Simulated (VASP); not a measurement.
# In2Au (Fm-3m) in VASP: a series of runs

In2Au is run at these levels: r2SCAN; tasks: single point, relaxation of cell and atoms.

Program: VASP 6.6.1. These are calculated values, not measurements. Logs are shortened: lines on timing, memory, paths and dates and some standing lists are left out, and cuts for length are marked.

**1. The cell of the first run**

The structure is cubic, space group Fm-3m (No. 225). The conventional cell has a = 6.553 Å, b = 6.553 Å, c = 6.553 Å, α = 90.00°, β = 90.00°, γ = 90.00°. Au (site symmetry m-3m) has 8 In at 2.84 Å within 3.7 Å. In (site symmetry -43m) has 4 Au at 2.84 Å and 6 In at 3.28 Å within 3.7 Å.

**2. Single point, r2SCAN**

POSCAR reads:

```
In2Au
1.0
    0.0000000000      3.2765339010      3.2765339010
    3.2765339010      0.0000000000      3.2765339010
    3.2765339010      3.2765339010      0.0000000000
Au In
1 2
Direct
    0.0000000000      0.0000000000      0.0000000000
    0.2500000000      0.2500000000      0.2500000000
    0.7500000000      0.7500000000      0.7500000000
```

INCAR.step1 reads:

```
PREC     = Accurate       # precision mode
ENCUT    = 520            # plane-wave cutoff, eV
ISMEAR   = 1              # smearing method
SIGMA    = 0.0379         # smearing width, eV
LREAL    = False          # projectors in reciprocal space
LASPH    = True           # aspherical terms in the spheres
NELM     = 80             # most SCF steps
NBANDS   = 26             # bands
GGA      = PE             # functional
ALGO     = Normal         # electronic algorithm
EDIFF    = 1E-4           # SCF threshold, eV
LWAVE    = True           # write WAVECAR
LCHARG   = False          # write CHGCAR
```

INCAR.step2 reads:

```
PREC     = Accurate       # precision mode
ENCUT    = 520            # plane-wave cutoff, eV
EDIFF    = 1E-6           # SCF threshold, eV
ISMEAR   = 1              # smearing method
SIGMA    = 0.0379         # smearing width, eV
LREAL    = False          # projectors in reciprocal space
LASPH    = True           # aspherical terms in the spheres
NELM     = 80             # most SCF steps
ALGO     = Normal         # electronic algorithm
ISIF     = 2              # what is computed and relaxed
LWAVE    = False          # write WAVECAR
LCHARG   = True           # write CHGCAR
METAGGA  = R2SCAN         # meta-GGA
LMIXTAU  = True         
LELF     = True           # ELF
LVHAR    = True         
NBANDS   = 26             # bands
ISTART   = 1
```

KPOINTS reads:

```
Automatic mesh
0
Gamma
  5 5 5
```

Potentials or basis: VASP PAW PBE potentials, release 64 (Au, In_d).

Command:

```
> cat potpaw_PBE.64/Au/POTCAR potpaw_PBE.64/In_d/POTCAR > POTCAR
> cp INCAR.step1 INCAR
> mpirun -np 1 vasp_std > vasp.out
> cp INCAR.step2 INCAR
> mpirun -np 1 vasp_std > vasp.out
```

OUTCAR:

```text
PREC = Accurate
   ENCUT = 520
   EDIFF = 1E-6
   ISMEAR = 1
   LREAL = False
   LASPH = True
   NELM = 80
   ISIF = 2
   METAGGA = R2SCAN
   ISTART = 1

 ion  position               nearest neighbor table
   1  0.000  0.000  0.000-   3 2.84   3 2.84   3 2.84   2 2.84   2 2.84   2 2.84   3 2.84   2 2.84

   2  0.250  0.250  0.250-   1 2.84   1 2.84   1 2.84   1 2.84   3 3.28   3 3.28   3 3.28   3 3.28
                             3 3.28   3 3.28
   3  0.750  0.750  0.750-   1 2.84   1 2.84   1 2.84   1 2.84   2 3.28   2 3.28   2 3.28   2 3.28
                             2 3.28   2 3.28

  LATTYP: Found a face centered cubic cell.
 ALAT       =     6.5530678020

  Lattice vectors:

 A1 = (   0.0000000000,   3.2765339010,   3.2765339010)
 A2 = (   3.2765339010,   0.0000000000,   3.2765339010)
 A3 = (   3.2765339010,   3.2765339010,   0.0000000000)

Analysis of symmetry for initial positions (statically):
=====================================================================
 Subroutine PRICEL returns:
 Original cell was already a primitive cell.

 Routine SETGRP: Setting up the symmetry group for a
 face centered cubic supercell.

 Subroutine GETGRP returns: Found 48 space group operations
 (whereof 48 operations were pure point group operations)
 out of a pool of 48 trial point group operations.

The static configuration has the point symmetry O_h .

Analysis of symmetry for dynamics (positions and initial velocities):
=====================================================================
 Subroutine PRICEL returns:
 Original cell was already a primitive cell.

 Routine SETGRP: Setting up the symmetry group for a
 face centered cubic supercell.

 Subroutine GETGRP returns: Found 48 space group operations
 (whereof 48 operations were pure point group operations)
 out of a pool of 48 trial point group operations.

The dynamic configuration has the point symmetry O_h .

 Subroutine INISYM returns: Found 48 space group operations
 (whereof 48 operations are pure point group operations),
 and found     1 'primitive' translations

----------------------------------------------------------------------------------------

                                     Primitive cell

  volume of cell :      70.3516

  direct lattice vectors                    reciprocal lattice vectors
     0.000000000  3.276533901  3.276533901    -0.152600283  0.152600283  0.152600283
     3.276533901  0.000000000  3.276533901     0.152600283 -0.152600283  0.152600283
     3.276533901  3.276533901  0.000000000     0.152600283  0.152600283 -0.152600283

  length of vectors
     4.633718680  4.633718680  4.633718680     0.264311443  0.264311443  0.264311443

  position of ions in fractional coordinates (direct lattice)
     0.000000000  0.000000000  0.000000000
     0.250000000  0.250000000  0.250000000
     0.750000000  0.750000000  0.750000000

  ion indices of the primitive-cell ions
   primitive index   ion index
                 1           1
                 2           2
                 3           3

----------------------------------------------------------------------------------------

 KPOINTS: Automatic mesh

Automatic generation of k-mesh.
 Grid dimensions read from file:
 generate k-points for:    5    5    5

 Generating k-lattice:

  Cartesian coordinates                     Fractional coordinates (reciprocal lattice)
    -0.030520057  0.030520057  0.030520057     0.200000000  0.000000000  0.000000000
     0.030520057 -0.030520057  0.030520057     0.000000000  0.200000000  0.000000000
     0.030520057  0.030520057 -0.030520057     0.000000000  0.000000000  0.200000000

  Length of vectors
     0.052862289  0.052862289  0.052862289

  Shift w.r.t. Gamma in fractional coordinates (k-lattice)
     0.000000000  0.000000000  0.000000000

 Subroutine IBZKPT returns following result:
 ===========================================

 Found     10 irreducible k-points:

 Following reciprocal coordinates:
            Coordinates               Weight
  0.000000  0.000000  0.000000      1.000000
  0.200000  0.000000  0.000000      8.000000
  0.400000  0.000000  0.000000      8.000000
  0.200000  0.200000  0.000000      6.000000
  0.400000  0.200000  0.000000     24.000000
 -0.400000  0.200000  0.000000     24.000000
 -0.200000  0.200000  0.000000     12.000000
  0.400000  0.400000  0.000000      6.000000
 -0.400000  0.400000  0.000000     12.000000
 -0.400000  0.400000  0.200000     24.000000
   k-points           NKPTS =     10   k-points in BZ     NKDIM =     10   number of bands    NBANDS=     26
   number of dos      NEDOS =    301   number of ions     NIONS =      3
   total plane-waves  NPLWV =  46656
   dimension x,y,z NGX =    36 NGY =   36 NGZ =   36
   dimension x,y,z NGXF=    72 NGYF=   72 NGZF=   72
   ions per type =               1   2
   NGX,Y,Z   is equivalent  to a cutoff of  12.92, 12.92, 12.92 a.u.
   NGXF,Y,Z  is equivalent  to a cutoff of  25.83, 25.83, 25.83 a.u.
 SYSTEM =  unknown system
   PREC   = accura    normal or accurate (medium, high low for compatibility)
   ISTART =      1    job   : 0-new  1-cont  2-samecut
   ICHARG =      0    charge: 1-file 2-atom 10-const
   ISPIN  =      1    spin polarized calculation?
   LNONCOLLINEAR =      F non collinear calculations
   LSORBIT =      F    spin-orbit coupling
   LASPH  =      T    aspherical Exc in radial PAW
   ENCUT  =  520.0 eV  38.22 Ry    6.18 a.u.   8.62  8.62  8.62*2*pi/ulx,y,z
   NELM   =     80;   NELMIN=  2; NELMDL=  0     # of ELM steps
   EDIFF  = 0.1E-05   stopping-criterion for ELM
   LREAL  =      F    real-space projection
   EDIFFG = 0.1E-04   stopping-criterion for IOM
   NSW    =      0    number of steps for IOM
   IBRION =     -1    ionic relax: 0-MD 1-quasi-New 2-CG
   NFREE  =      0    steps in history (QN), initial steepest desc. (CG)
   ISIF   =      2    stress and relaxation
   ISYM   =      2    0-nonsym 1-usesym 2-fastsym
   POTIM  = 0.5000    time-step for ionic-motion
   TEBEG  =    0.0;   TEEND  =   0.0 temperature during run
   PSTRESS=    0.0 pullay stress
   NELECT =      37.0000    total number of electrons
   NUPDOWN=      -1.0000    fix difference up-down
   EMIN   =  10.00;   EMAX   =-10.00  energy-range for DOS
   EFERMI =   0.00;   METHOD = LEGACY
   ISMEAR =     1;   SIGMA  =   0.04  broadening in eV -4-tet -1-fermi 0-gaus
   EFERMI_NEDOS =   21; number of points for ismear=-14 and -15
   IALGO  =     38    algorithm
   IMIX   =      4    mixing-type and parameters
     AMIX     =   0.40;   BMIX     =  1.00
     AMIX_MAG =   1.60;   BMIX_MAG =  1.00
  volume/ion in A,a.u.               =      23.45       158.25
  Fermi-wavevector in a.u.,A,eV,Ry     =   1.321450  2.497178 23.758904  1.746230
  Thomas-Fermi vector in A             =   2.451203
   LORBIT       =      0    0 simple, 1 ext, 2 COOP (PROOUT), +10 PAW based schemes
   METAGGA = R2SCAN    functional components
   LHFCALC =     F    Hartree Fock is set to
   AEXX    =    0.0000 exact exchange contribution
   IVDW    =     0    specifies the selected vdW correction
   LEPSILON=     F    determine dielectric tensor
   LRPA    =     F    only Hartree local field effects (RPA)
 non-spin polarized calculation
 Methfessel and Paxton  Order N= 1 SIGMA  =   0.04
  energy-cutoff  :      520.00
  volume of cell :       70.35
 maximum number of plane-waves:      1917
   NGX = 17   NGY = 17   NGZ = 17

 number of electron      36.9999998 magnetization

 Free energy of the ion-electron system (eV)
  ---------------------------------------------------
  ext. energy  EPLUGINS =         0.00000000
  ---------------------------------------------------
  free energy    TOTEN  =       -96.66090356 eV

  energy without entropy =      -96.66024119  energy(sigma->0) =      -96.66068277

 E-fermi :   7.7763     XC(G=0): -11.4865

 val. band max:        7.7579211221   @ k =  -0.4000   0.2000   0.0000
 cond. band min:       7.8316511340   @ k =   0.2000   0.2000   0.0000
 fundamental gap:      0.0737300119
 Fermi energy:         7.7762863727

 k-point     1 :       0.0000    0.0000    0.0000
  band No.  band energies     occupation
      1      -7.7136      2.00000
      2      -7.7136      2.00000
      3      -7.5624      2.00000
      4      -7.5624      2.00000
      5      -7.5624      2.00000
      6      -7.2893      2.00000
[... 18 lines left out ...]
     25      13.6935      0.00000
     26      13.6935      0.00000

 k-point     2 :       0.2000    0.0000    0.0000
  band No.  band energies     occupation
      1      -7.6559      2.00000
      2      -7.6559      2.00000
      3      -7.5578      2.00000
      4      -7.5349      2.00000
      5      -7.5349      2.00000
      6      -7.3132      2.00000
[... 18 lines left out ...]
     25      14.2352      0.00000
     26      14.2352      0.00000

 k-point     3 :       0.4000    0.0000    0.0000
  band No.  band energies     occupation
      1      -7.5091      2.00000
      2      -7.5062      2.00000
      3      -7.5062      2.00000
      4      -7.4636      2.00000
      5      -7.4636      2.00000
      6      -7.3789      2.00000
[... 18 lines left out ...]
     25      16.4365      0.00000
     26      16.4365      0.00000

 k-point     4 :       0.2000    0.2000    0.0000
  band No.  band energies     occupation
      1      -7.6960      2.00000
      2      -7.5954      2.00000
      3      -7.5896      2.00000
      4      -7.5147      2.00000
      5      -7.5147      2.00000
      6      -7.3267      2.00000
[... 18 lines left out ...]
     25      15.5383      0.00000
     26      15.5395      0.00000

 k-point     5 :       0.4000    0.2000    0.0000
  band No.  band energies     occupation
      1      -7.6309      2.00000
      2      -7.5847      2.00000
      3      -7.4581      2.00000
      4      -7.4577      2.00000
      5      -7.4561      2.00000
      6      -7.3997      2.00000
[... 18 lines left out ...]
     25      17.4060      0.00000
     26      17.4647      0.00000

 k-point     6 :      -0.4000    0.2000    0.0000
  band No.  band energies     occupation
      1      -7.5424      2.00000
      2      -7.5137      2.00000
      3      -7.4903      2.00000
      4      -7.4671      2.00000
      5      -7.4464      2.00000
      6      -7.3878      2.00000
[... 18 lines left out ...]
     25      16.0642      0.00000
     26      16.4673      0.00000

 k-point     7 :      -0.2000    0.2000    0.0000
  band No.  band energies     occupation
      1      -7.6341      2.00000
      2      -7.5555      2.00000
      3      -7.5155      2.00000
      4      -7.5087      2.00000
      5      -7.4643      2.00000
      6      -7.3834      2.00000
[... 18 lines left out ...]
     25      14.8276      0.00000
     26      17.8928      0.00000

 k-point     8 :       0.4000    0.4000    0.0000
  band No.  band energies     occupation
      1      -7.6672      2.00000
      2      -7.6406      2.00000
      3      -7.4838      2.00000
      4      -7.4361      2.00000
      5      -7.4361      2.00000
      6      -7.3967      2.00000
[... 18 lines left out ...]
     25      18.1827      0.00000
     26      18.5421      0.00000

 k-point     9 :      -0.4000    0.4000    0.0000
  band No.  band energies     occupation
      1      -7.6154      2.00000
      2      -7.6074      2.00000
      3      -7.5372      2.00000
      4      -7.4293      2.00000
      5      -7.4146      2.00000
      6      -7.4087      2.00000
[... 18 lines left out ...]
     25      17.7690      0.00000
     26      17.9663      0.00000

 k-point    10 :      -0.4000    0.4000    0.2000
  band No.  band energies     occupation
      1      -7.5978      2.00000
      2      -7.5690      2.00000
      3      -7.5156      2.00000
      4      -7.4650      2.00000
      5      -7.4287      2.00000
      6      -7.3933      2.00000
[... 18 lines left out ...]
     25      16.9751      0.00000
     26      18.2593      0.00000

------------------------ aborting loop because EDIFF is reached ----------------------------------------

  FORCE on cell =-STRESS in cart. coord.  units (eV):
  Direction    XX          YY          ZZ          XY          YZ          ZX
  --------------------------------------------------------------------------------------
  -------------------------------------------------------------------------------------
  Total        0.0191970      0.0191970      0.0191970     -0.0000000      0.0000000      0.0000000
  in kB        0.4371905      0.4371905      0.4371905     -0.0000000      0.0000000      0.0000000
  external PRESSURE =       0.4371905 kB  Pullay stress =       0.0000000 kB

 VOLUME and BASIS-vectors are now :
 -----------------------------------------------------------------------------
  energy-cutoff  :      520.00
  volume of cell :       70.35
      direct lattice vectors                 reciprocal lattice vectors
     0.000000000  3.276533901  3.276533901    -0.152600283  0.152600283  0.152600283
     3.276533901  0.000000000  3.276533901     0.152600283 -0.152600283  0.152600283
     3.276533901  3.276533901  0.000000000     0.152600283  0.152600283 -0.152600283

 POSITION                                       TOTAL-FORCE (eV/Angst)
 -----------------------------------------------------------------------------------
      0.00000      0.00000      0.00000        -0.000000     -0.000000     -0.000000
      1.63827      1.63827      1.63827        -0.000000     -0.000000     -0.000000
      4.91480      4.91480      4.91480         0.000000      0.000000      0.000000
 -----------------------------------------------------------------------------------
    total drift:                                0.000000      0.000000      0.000000

  FREE ENERGIE OF THE ION-ELECTRON SYSTEM (eV)
  ---------------------------------------------------
  free  energy   TOTEN  =       -96.6609035611 eV

  energy  without entropy=      -96.6602411871  energy(sigma->0) =      -96.66068277
```

Wall time 3 min (1 thread of Intel Xeon 8259CL, shared host); peak memory 0.22 GiB.

What came out:

```
Free energy            : -96.6609 eV
Pressure               : 0.0 GPa
Band gap on the k mesh : zero (an odd number of electrons rules out a gap without spin polarisation)
```

Levels at points of the mesh, in eV from the Fermi level:
```csv
k point,band 14,band 15,band 16,band 17,band 18,band 19,band 20,band 21,band 22,band 23
"(0.00, 0.00, 0.00)",-5.88,-5.03,-5.03,0.52,3.17,3.17,3.17,3.80,3.80,3.80
```

Caveat: the PAW data sets were made with another functional, which shifts forces and pressure a little; spin-orbit coupling is left out, which moves the levels of the heavy elements.

**3. Relaxation of cell and atoms, r2SCAN**

This run uses another cell than the first one, of 23.34 Å³/atom.

POSCAR reads:

```
In2Au
1.0
    0.0000000000      3.2715010000      3.2715010000
    3.2715010000      0.0000000000      3.2715010000
    3.2715010000      3.2715010000      0.0000000000
Au In
1 2
Direct
    0.0000000000      0.0000000000      0.0000000000
    0.2500000000      0.2500000000      0.2500000000
    0.7500000000      0.7500000000      0.7500000000
```

INCAR.step1 reads:

```
SYSTEM = In2Au
PREC = Accurate ; ENCUT = 600
ISMEAR = 1 ; SIGMA = 0.0379
LREAL = .False. ; LASPH = .True.
NELM = 80 ; GGA = PE
ALGO = Normal ; EDIFF = 1E-4
LWAVE = .True. ; LCHARG = .False.
```

INCAR.step2 reads:

```
SYSTEM = In2Au
PREC = Accurate ; ENCUT = 600
EDIFF = 1E-7 ; ISMEAR = 1
SIGMA = 0.0379 ; LREAL = .False.
LASPH = .True. ; NELM = 80
ALGO = Normal ; ISIF = 3
LWAVE = .False. ; LCHARG = .False.
METAGGA = R2SCAN ; LMIXTAU = .True.
IBRION = 2 ; NSW = 60
EDIFFG = -0.01 ; ISTART = 1
```

KPOINTS reads:

```
regular mesh
0
Gamma
  5 5 5
  0 0 0
```

Potentials or basis: VASP PAW PBE potentials, release 64 (Au, In_d).

Command:

```
> cat potpaw_PBE.64/Au/POTCAR potpaw_PBE.64/In_d/POTCAR > POTCAR
> cp INCAR.step1 INCAR
> mpirun -np 1 vasp_std > vasp.out
> cp INCAR.step2 INCAR
> mpirun -np 1 vasp_std > vasp.out
```

Run time: 7.6 min. Hardware: 1 thread of Intel Xeon 8259CL, shared host; peak memory 0.27 GiB.

It converged, with:

| Quantity | Value |
| --- | --- |
| Free energy | -96.6615 eV |
| Relaxed volume | 23.48 Å³/atom |
| Relaxed cell | a = 4.635 Å, b = 4.635 Å, c = 4.635 Å, α = 60.00°, β = 60.00°, γ = 60.00° |
| Space group after relaxing (to 0.1 Å) | Fm-3m (No. 225) |
| Energy gained by relaxing | 0.2 meV/atom |
| Ionic steps | 3 |
| Pressure after relaxing | 0.0 GPa |
| Band gap on the k mesh | zero (an odd number of electrons rules out a gap without spin polarisation) |

The path:
```tsv
step	energy change (eV)	largest force (eV/Å)	pressure (GPa)	volume (Å³)
1	0.0000	0.0000	0.52	70.03
2	-0.0003	0.0000	-0.24	70.80
3	-0.0006	0.0000	0.01	70.43
```

Final structure:
```
Au In
1.0
     0.00000    3.27774    3.27774
     3.27774    0.00000    3.27774
     3.27774    3.27774    0.00000
Au In
1 2
Direct
  0.00000 0.00000 0.00000
  0.25000 0.25000 0.25000
  0.75000 0.75000 0.75000
```

Levels at points of the mesh, in eV from the Fermi level:
```tsv
k point	band 16	band 17	band 18	band 19	band 20	band 21
(0.00, 0.00, 0.00)	-5.02	0.51	3.17	3.17	3.17	3.79
```

Caveat: the PAW data sets were made with another functional, which shifts forces and pressure a little; spin-orbit coupling is left out, which moves the levels of the heavy elements. Zero-point motion and thermal expansion aren't in these numbers.
